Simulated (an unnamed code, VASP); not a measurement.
# B2O3: VASP beside the unnamed code, part 2 of 2

Aim: how closely do two programs agree when they are given the same cell, functional and k mesh? The cell is taken from a series of runs on this material, whose earlier steps may have relaxed, scaled, displaced or heated it; both programs get it as it stands.

VASP 6.6.1 and the unnamed code.

So far: Starting point; VASP: relaxation of cell and atoms, PBEsol with D3(BJ).

### 3. The unnamed code: relaxation of cell and atoms, PBEsol with D3(BJ)

Level of this step: the unnamed code beside VASP: Kohn-Sham DFT, plane waves, PBEsol with D3(BJ) (unnamed code).

The unnamed code runs on its default PAW (the set named soft_2) files.

The same cell, functional, mesh and smearing now go to the unnamed code, which takes its cutoff from its data sets.

input.yaml

```yaml
crystal:
  lattice:
    - [3.9086529575, -2.3092248122, 0.0]
    - [3.9086529575, 2.3092248122, 0.0]
    - [0.0, 0.0, 4.1334285]
  atoms:
    - { symbol: B, position: [0.32444873, 0.00555993, 0.43220547] }
    - { symbol: B, position: [0.67555127, 0.99444007, 0.93220547] }
    - { symbol: B, position: [0.00555993, 0.32444873, 0.93220547] }
    - { symbol: B, position: [0.99444007, 0.67555127, 0.43220547] }
    - { symbol: O, position: [0.24511893, 0.75488107, 0.49981437] }
    - { symbol: O, position: [0.75488107, 0.24511893, 0.99981437] }
    - { symbol: O, position: [0.66052302, 0.92112219, 0.58158635] }
    - { symbol: O, position: [0.33947698, 0.07887781, 0.08158635] }
    - { symbol: O, position: [0.92112219, 0.66052302, 0.08158635] }
    - { symbol: O, position: [0.07887781, 0.33947698, 0.58158635] }
kpoints:
  mp_grid: { grid: [6, 6, 6] }
hamiltonian:
  xc: pbesol
  dispersion: d3bj
scf:
  occupations: { method: gaussian, width: 0.02 }
output:
  forces: true
  stress: true
  eigenvalues: true
relax:
  adjacent_minimum: "off"
  f_tol: 0.005
  max_steps: 60
  cell: { stress_tol: 0.03 }
```

Command:

```
dft run input.yaml --threads 8 --pin off --max-ram 16384MiB --backend cpu --events-out ev --progress --plain --runs-dir out
```

Numbers of over 12 decimals in the logs are rounded to 6 here.

The program printed:

```text
Engine: dft, aarch64-unknown-linux-gnu
Pseudopotentials: kind: paw
Pseudopotential: B, paw, valence charge 3, recommended cutoff 420 eV (normal), B.paw
Pseudopotential: O, paw, valence charge 6, recommended cutoff 420 eV (normal), O.paw
Functional definition: PBEsol
  exchange = pbesol_x
  correlation = pbesol_c
Crystal: 10 atoms, lattice volume = 74.616 Å³
Basis set: ecut = 420 eV, 1459 PW (Γ), exchange–correlation on 64×64×60 points (8 copies of the dense FFT grid, shifted against one another)
Bands: 34, of which v1, the nominal top of the filled ones, is band 24 counted from 1 (23 counted from 0)
Symmetry: 4 space group operations
Space group: Cmc21 (ITA 36), of the structure as read, at distance tolerance 4.2e-5 Å
k-points: 52 of 216 (time reversal used)
Non-local potential: B, projectors of the file, l = 0: 2, l = 1: 2, l = 2: 1
Non-local potential: O, projectors of the file, l = 0: 2, l = 1: 2, l = 2: 1
PAW form: soft (Blöchl's): semilocal exchange-correlation on the pseudo side does not see the compensation charge
PAW frozen core: B, regenerated for the run's functional, and the local potential with it (the file was generated under x = pbe(κ = 0.804, μ = 0.219515), c = pbe(β = 0.066725))
PAW frozen core: O, regenerated for the run's functional, and the local potential with it (the file was generated under x = pbe(κ = 0.804, μ = 0.219515), c = pbe(β = 0.066725))
PAW one-centre angular grid: B, 110 points (default); XC on 64 Gauss nodes
PAW one-centre angular grid: O, 110 points (default); XC on 64 Gauss nodes
Initial density: superposition of atomic densities (neutral atoms: chi_scale 0, normalization atom), corrected by the library's trained network
Initial wavefunctions: pseudopotential atomic-orbital guess
Functional: x = pbesol(κ = 0.804, μ = 0.123457), c = pbesol(β = 0.046)
SCF iter   1: F=—  HF=-3985.820606 eV  |F-HF|=—  |Δ(HF+E_count)|=         —  Δρ=1.05e-2  dr2=5.16e-2  ethr=1.77e-3  ⟨swp⟩=6.0  Hψ=8041  notcnv=0  defer=2
preconditioner: auto → Resta (q_TF=auto, 2.535 Å⁻¹)  ε∞=3.4  [insulator: Δε(μ)=8.406 eV  Ē_g=19.353 eV  σ=0.020 eV  W_gap=1.00  n_scr=20 (ndim 8)  ℏωp=29.8 eV  f_vac=0.040  D(μ)=0.00/eV (n_scr^D=0)  ε∞_Penn≈3.4]
SCF iter   2: F=—  HF=-3985.806587 eV  |F-HF|=—  |Δ(HF+E_count)|=   1.40e-2  Δρ=2.24e-3  dr2=2.32e-3  ethr=1.08e-4  ⟨swp⟩=2.7  Hψ=3659  notcnv=0  defer=192
SCF iter   3: F=—  HF=-3985.806471 eV  |F-HF|=—  |Δ(HF+E_count)|=   1.16e-4  Δρ=1.04e-3  dr2=5.37e-4  ethr=4.83e-6  ⟨swp⟩=2.2  Hψ=2482  notcnv=0  defer=192
SCF iter   4: F=—  HF=-3985.806460 eV  |F-HF|=—  |Δ(HF+E_count)|=   1.11e-5  Δρ=1.70e-4  dr2=1.31e-5  ethr=1.12e-6  ⟨swp⟩=2.2  Hψ=2615  notcnv=0  defer=192
SCF iter   5: F=—  HF=-3985.806455 eV  |F-HF|=—  |Δ(HF+E_count)|=   5.26e-6  Δρ=7.09e-5  dr2=2.64e-6  ethr=2.73e-8  ⟨swp⟩=2.0  Hψ=2743  notcnv=0  defer=192
SCF iter   6: F=—  HF=-3985.806455 eV  |F-HF|=—  |Δ(HF+E_count)|=   3.77e-7  Δρ=2.16e-5  dr2=2.87e-7  ethr=5.49e-9  ⟨swp⟩=2.2  Hψ=2325  notcnv=0  defer=192
SCF iter   7: F=-3985.806456 eV  HF=-3985.806456 eV  |F-HF|=3.33e-9  |Δ(HF+E_count)|=   1.06e-7  Δρ=3.53e-6  dr2=8.80e-9  ethr=2.08e-10  ⟨swp⟩=10.5  Hψ=7935  notcnv=0
SCF 1 converged in 7 iterations: F = -3985.806456 eV  dr2 = 8.80e-9
  greatest PAW one-centre occupation: 0.861 electrons in one spin orbital (limit 2), on the O atom at site 5 (counted from 0), in its partial waves of l = 0
relax step   1: F+E_penalty+E_count = -3985.80645554 eV  Δ(F+E_penalty+E_count) = +0.000e0 eV  max|allowed force component| = 7.392e-2 eV/Å  Δτ_max = 0.0000 Å  P = -1.128 GPa  Ω = 74.616 Å³  (7 SCF iters, dr2 threshold 1.00e-7 eV, accepted)
[...]
relax step   7: F+E_penalty+E_count = -3985.81089628 eV  Δ(F+E_penalty+E_count) = -3.340e-4 eV  max|allowed force component| = 3.255e-3 eV/Å  Δτ_max = 0.0010 Å  P = +0.017 GPa  Ω = 73.923 Å³  energy of the carried Pulay correction = +3.191e-4 eV  (4 SCF iters, dr2 threshold 4.23e-8 eV, accepted)
[...]
relax step   8: F+E_penalty+E_count = -3985.81088648 eV  Δ(F+E_penalty+E_count) = +9.794e-6 eV  max|allowed force component| = 1.475e-4 eV/Å  Δτ_max = 0.0001 Å  P = -0.001 GPa  Ω = 73.925 Å³  energy of the carried Pulay correction = +3.084e-4 eV  (4 SCF iters, dr2 threshold 5.96e-9 eV, accepted)
[...]
relax step   9: F+E_penalty+E_count = -3985.81063599 eV  Δ(F+E_penalty+E_count) = +2.505e-4 eV  max|allowed force component| = 1.642e-4 eV/Å  Δτ_max = 0.0000 Å  P = -0.005 GPa  Ω = 73.925 Å³  stress off target by 6.86e-3 GPa  SCF on the basis re-selected at this cell (its energy is not comparable with the rows above)  (4 SCF iters)
basis re-selected at this cell: Δ(F+E_penalty+E_count) = +2.505e-4 eV, ΔP = -0.004 GPa vs the last step (what re-selecting the basis moved, of the pressure what is left beyond the Pulay correction that the steps carried, after the strain that the cell walked since its last selection, with what the two solves' SCF thresholds leave and, on support functions, any second-order correction that the steps lacked; it is no m [...]
SCF converged after 4 iterations
Free energy (F): -3985.810636 eV
Harris-Foulkes:  -3985.810636 eV  (|F-HF|=2.73e-12)
Internal energy: -3985.810636 eV  (E = F + TS)
E sigma→0 (E₀):  -3985.810636 eV
Fermi energy:    10.238931 eV
--- Per-component energies (eV) ---
  E_band       = -106.060545
  E_kinetic    = 1263.148296
  E_local      = -2400.155712  (includes V_loc(G=0)·N_el)
  E_nonlocal   = 336.314337
  E_hartree    = 820.084892
  E_xc         = -564.384927
  E_vxc        = -712.773669  (∫ρ·V_xc dr)
  E_paw        = -1222.535515  (= ΣΔE_a)
  E_vpaw       = -232.779144  (= ΣTr[D̂ρ^β])
  E_aug_tail   = 0.015494  (compensation charges beyond the density's cutoff)
  E_ewald      = -2217.695889
  E_disp       = -0.872183  (pairwise vdW)
  E_core_change = 0.270571  (= ΣΔE_core)
  E_smearing   = -0.000000  (= −TS)
  E_closure    = -0.000000  (closes the sum)
  Σ components = -3985.810636   (vs F -3985.810636, Δ=0.00e0)
--- Forces (eV/Å), atoms counted from 1 ---
  atom   1  B     -0.00012479     0.00011522     0.00003516
  atom   2  B      0.00012479    -0.00011522     0.00003516
  atom   3  B     -0.00012479    -0.00011522     0.00003516
  atom   4  B      0.00012479     0.00011522     0.00003516
  atom   5  O      0.00000000    -0.00004183     0.00002701
  atom   6  O      0.00000000     0.00004183     0.00002701
  atom   7  O     -0.00016416     0.00009764    -0.00004864
  atom   8  O      0.00016416    -0.00009764    -0.00004864
  atom   9  O     -0.00016416    -0.00009764    -0.00004864
  atom  10  O      0.00016416     0.00009764    -0.00004864
  max |Σ_I F_I| component: 9.73e-8 eV/Å
--- Stress (GPa, compression-positive) ---
       -0.006860       0.000000       0.000000
        0.000000      -0.003522       0.000000
        0.000000       0.000000      -0.003478
  P = ⅓ Tr σ = -0.0046 GPa (-0.046 kbar)
--- Band table (eV; the first three rows and the last of 52) ---
  k-point 0: bands = [... 20 lower, 4.5447, 5.3249, 5.6123, 5.6826, 14.5144, 14.9976, 15.5525, 16.3799, ... 6 higher]
  k-point 1: bands = [... 20 lower, 4.8849, 5.0015, 5.6684, 5.7275, 14.9834, 15.2543, 15.7413, 16.2864, ... 6 higher]
  k-point 2: bands = [... 20 lower, 4.9585, 5.2324, 5.7203, 5.9122, 15.3586, 15.3835, 15.8868, 15.9896, ... 6 higher]
  k-point 51: bands = [... 20 lower, 4.6481, 4.6481, 5.4280, 5.4280, 15.3447, 15.3447, 15.4628, 15.4628, ... 6 higher]
--- Relaxed structure (7 steps of the walk, 7 accepted, 2 SCFs on fresh bases) ---
  F+E_penalty+E_count = -3985.81063599 eV   max|allowed force component| = 1.642e-4 eV/Å   (the final SCF, on the basis selected at the relaxed cell)
  cell:  # Å, volume = 73.9248 Å³
    - [3.899588, -2.299730, 0]
    - [3.899588, 2.299730, 0]
    - [0, 0, 4.121590]
  atoms:
    - { symbol: B, position: [0.324648, 0.00499076, 0.432296] }
    - { symbol: B, position: [0.675352, 0.995009, 0.932296] }
    - { symbol: B, position: [0.00499076, 0.324648, 0.932296] }
    - { symbol: B, position: [0.995009, 0.675352, 0.432296] }
    - { symbol: O, position: [0.248914, 0.751086, 0.502136] }
    - { symbol: O, position: [0.751086, 0.248914, 1.002136] }
    - { symbol: O, position: [0.660979, 0.923220, 0.580335] }
    - { symbol: O, position: [0.339021, 0.076780, 0.080335] }
    - { symbol: O, position: [0.923220, 0.660979, 0.080335] }
    - { symbol: O, position: [0.076780, 0.339021, 0.580335] }
```

Elapsed: 12 s, on 8 threads of Arm Neoverse V2, shared host; peak memory 0.54 GiB.

### 4. Side by side

Known differences besides the potentials themselves: the cutoff is 420 eV in the unnamed code and 600 eV in VASP; the unnamed code makes its cores anew for this functional, VASP keeps those of its PBE data sets; the unnamed code adds a Pulay correction to the stress that steers its cell, VASP none. Total energies have different zeros and are not compared.

Both answers:

```csv
quantity,unnamed code,VASP,difference
volume (Å³),73.92,74.04,-0.16 %
"edge a after relaxation, in the typed setting (Å)",4.527,4.531,-0.08 %
"edge c after relaxation, in the typed setting (Å)",4.122,4.123,-0.03 %
```

### 5. VASP: relaxation of cell and atoms, PBE with D3(BJ)

The relaxed volume is the usual yardstick between codes: in a stiff, nearly cubic crystal its relative difference is about their pressure difference at one cell divided by the bulk modulus.

INCAR

```
SYSTEM = B2O3
PREC = Accurate
ENCUT = 600
EDIFF = 1E-07
NELM = 120
ISMEAR = 0
SIGMA = 0.02
LREAL = .FALSE.
ALGO = Normal
GGA = PE
IVDW = 12
NBANDS = 34
LORBIT = 11
LWAVE = .FALSE.
LCHARG = .FALSE.
ISIF = 3
IBRION = 2
NSW = 80
EDIFFG = -0.005
LASPH = .TRUE.
GGA_COMPAT = .FALSE.
NELMIN = 4
EFERMI = MIDGAP
KPAR = 2
```

POSCAR

```
B2O3
1.0
    3.9086530000     -2.3092250000      0.0000000000
    3.9086530000      2.3092250000      0.0000000000
    0.0000000000      0.0000000000      4.1334280000
B O
4 6
Direct
    0.3244486890      0.0055598843      0.4322055446
    0.6755513110      0.9944401157      0.9322055446
    0.0055598843      0.3244486890      0.9322055446
    0.9944401157      0.6755513110      0.4322055446
    0.2451190334      0.7548809666      0.4998144397
    0.7548809666      0.2451190334      0.9998144397
    0.6605230079      0.9211221266      0.5815863976
    0.3394769921      0.0788778734      0.0815863976
    0.9211221266      0.6605230079      0.0815863976
    0.0788778734      0.3394769921      0.5815863976
```

KPOINTS

```
Automatic mesh
0
Gamma
6 6 6
0 0 0
```

Potentials, in the order of the species: B and O (PBE family, release 64).

Command:

```
mpirun -np 2 vasp_std
```

The program printed:

```text
[banner, memory and clock lines left out]
running    2 mpi-ranks, on    1 nodes
[...]
LDA part: xc-table for (Slater+PW92), standard interpolation
 POSCAR, INCAR and KPOINTS ok, starting setup
[...]
entering main loop
       N       E                     dE             d eps       ncg     rms          rms(c)
DAV:   1     0.276907871340E+03    0.27691E+03   -0.29512E+04  3536   0.155E+03
DAV:   2    -0.716249546341E+02   -0.34853E+03   -0.33801E+03  4520   0.351E+02
DAV:   3    -0.855631804713E+02   -0.13938E+02   -0.13881E+02  4566   0.692E+01
DAV:   4    -0.856957047114E+02   -0.13252E+00   -0.13239E+00  4496   0.734E+00
[...]
DAV:  13    -0.801099718564E+02   -0.72149E-05   -0.21238E-05  4222   0.303E-02    0.768E-03
DAV:  14    -0.801099716155E+02    0.24095E-06   -0.28636E-06  4600   0.149E-02    0.150E-03
DAV:  15    -0.801099717056E+02   -0.90180E-07   -0.80220E-07  4384   0.575E-03
   1 F= -.81372865E+02 E0= -.81372865E+02  d E =-.813729E+02
[... from here on, the cycles between the ionic steps are left out ...]
   2 F= -.81369276E+02 E0= -.81369276E+02  d E =0.358935E-02
   3 F= -.81380485E+02 E0= -.81380485E+02  d E =-.761965E-02
   4 F= -.81380074E+02 E0= -.81380074E+02  d E =0.411333E-03
   5 F= -.81381056E+02 E0= -.81381056E+02  d E =-.571597E-03
   6 F= -.81381157E+02 E0= -.81381157E+02  d E =-.100577E-03
   7 F= -.81381166E+02 E0= -.81381166E+02  d E =-.109262E-03
   8 F= -.81381241E+02 E0= -.81381241E+02  d E =-.748062E-04
   9 F= -.81381267E+02 E0= -.81381267E+02  d E =-.101211E-03
  10 F= -.81381304E+02 E0= -.81381304E+02  d E =-.375274E-04
  11 F= -.81381320E+02 E0= -.81381320E+02  d E =-.527036E-04
  12 F= -.81381310E+02 E0= -.81381310E+02  d E =0.101240E-04
  13 F= -.81381328E+02 E0= -.81381328E+02  d E =-.838167E-05
[...]
reached required accuracy - stopping structural energy minimisation
```

Parts of OUTCAR (step 5):

```text
 Edisp (eV)   -1.25081

 Edisp (eV)   -1.25077

  Total      -0.02274     0.00239    -0.01025     0.00000     0.00000     0.00000
  in kB      -0.48370     0.05093    -0.21808     0.00000     0.00000     0.00000
  external pressure =       -0.22 kB  Pullay stress =        0.00 kB

 POSITION                                       TOTAL-FORCE (eV/Angst)
 -----------------------------------------------------------------------------------
      1.29258     -0.74005      1.79459        -0.002940     -0.001841      0.002216
      6.54598      0.74005      3.86964         0.002940      0.001841      0.002216
      1.29258      0.74005      3.86964        -0.002940      0.001841      0.002216
      6.54598     -0.74005      1.79459         0.002940     -0.001841      0.002216
      3.91928      1.17029      2.07379        -0.000000      0.001364      0.002480
      3.91928     -1.17029      4.14884        -0.000000     -0.001364      0.002480
      6.20195      0.60341      2.41297         0.002893      0.001679     -0.003456
      1.63661     -0.60341      0.33793        -0.002893     -0.001679     -0.003456
      6.20195     -0.60341      0.33793         0.002893     -0.001679     -0.003456
      1.63661      0.60341      2.41297        -0.002893      0.001679     -0.003456
 -----------------------------------------------------------------------------------
    total drift:                                0.000001     -0.000000      0.000199

  FREE ENERGIE OF THE ION-ELECTRON SYSTEM (eV)
  ---------------------------------------------------
  free  energy   TOTEN  =       -81.3813280360 eV

  energy  without entropy=      -81.3813280360  energy(sigma->0) =      -81.38132804

[... 2 parts as in an earlier step ...]

[... 2 further parts left out ...]
[key lines of the parts left out:]
E-fermi :   6.9985
```

### 6. The unnamed code: relaxation of cell and atoms, PBE with D3(BJ)

The same cell, functional, mesh and smearing now go to the unnamed code, which takes its cutoff from its data sets.

The cell is taken from a series of runs on this material, whose earlier steps may have relaxed, scaled, displaced or heated it; both programs get it as it stands.

input.yaml, as its differences from that of step 3:

```diff
@@ -19,3 +19,3 @@
 hamiltonian:
-  xc: pbesol
+  xc: pbe
   dispersion: d3bj
```

Command:

```
dft run input.yaml --threads 8 --pin off --max-ram 16384MiB --backend cpu --events-out ev --progress --plain --runs-dir out
```

The program printed:

```text
[...]
Crystal: 10 atoms, lattice volume = 74.616 Å³
Basis set: ecut = 420 eV, 1459 PW (Γ), exchange–correlation on 64×64×60 points (8 copies of the dense FFT grid, shifted against one another)
Bands: 34, of which v1, the nominal top of the filled ones, is band 24 counted from 1 (23 counted from 0)
Symmetry: 4 space group operations
[...]
k-points: 52 of 216 (time reversal used)
[...]
- { symbol: B, position: [0.00521453, 0.324427, 0.932364] }
    - { symbol: B, position: [0.994785, 0.675573, 0.432364] }
    - { symbol: O, position: [0.247773, 0.752227, 0.500239] }
    - { symbol: O, position: [0.752227, 0.247773, 1.000239] }
    - { symbol: O, position: [0.660948, 0.922093, 0.581216] }
    - { symbol: O, position: [0.339052, 0.077907, 0.081216] }
    - { symbol: O, position: [0.922093, 0.660948, 0.081216] }
    - { symbol: O, position: [0.077907, 0.339052, 0.581216] }
[key lines of the parts left out:]
SCF converged after 5 iterations
Free energy (F): -4038.071188 eV
Fermi energy:    10.079463 eV
P = ⅓ Tr σ = 0.0106 GPa (0.106 kbar)
```

It took 13 s on 8 threads of Arm Neoverse V2, shared host; peak memory 0.54 GiB.

### 7. Comparison

Compared:

```csv
quantity,unnamed code,VASP,difference
volume (Å³),75.26,75.33,-0.09 %
"edge a after relaxation, in the typed setting (Å)",4.550,4.552,-0.06 %
"edge c after relaxation, in the typed setting (Å)",4.149,4.150,-0.01 %
```

### 8. Summary of results

| Item | Value |
| --- | --- |
| difference in volume (relaxation of cell and atoms, PBEsol with D3(BJ)) | -0.16 % |
| difference in volume (relaxation of cell and atoms, PBE with D3(BJ)) | -0.090 % |

In words: The difference in volume is -0.16 % (relaxation of cell and atoms, PBEsol with D3(BJ)), within the 1.2 % picked in this series as the mark of a large difference, as far as the stopping tolerances let one tell. How closely two codes agree says nothing of how well the functional describes the real material.

[Lines on the potential files, build, host, timing and source positions are cut from VASP's logs without a mark.]

[Logs are printed without paths, hosts, clocks, repeated set-up lines and the standing remarks that a program may print on its own settings, such as how far it seeks lower states.]

[Hosts, paths, dates, database ids (printed as entryN), source tags and the programs' standing remarks are cut or masked in the printed files.]

[VASP runs that did not converge can be left out without a line of their own.]
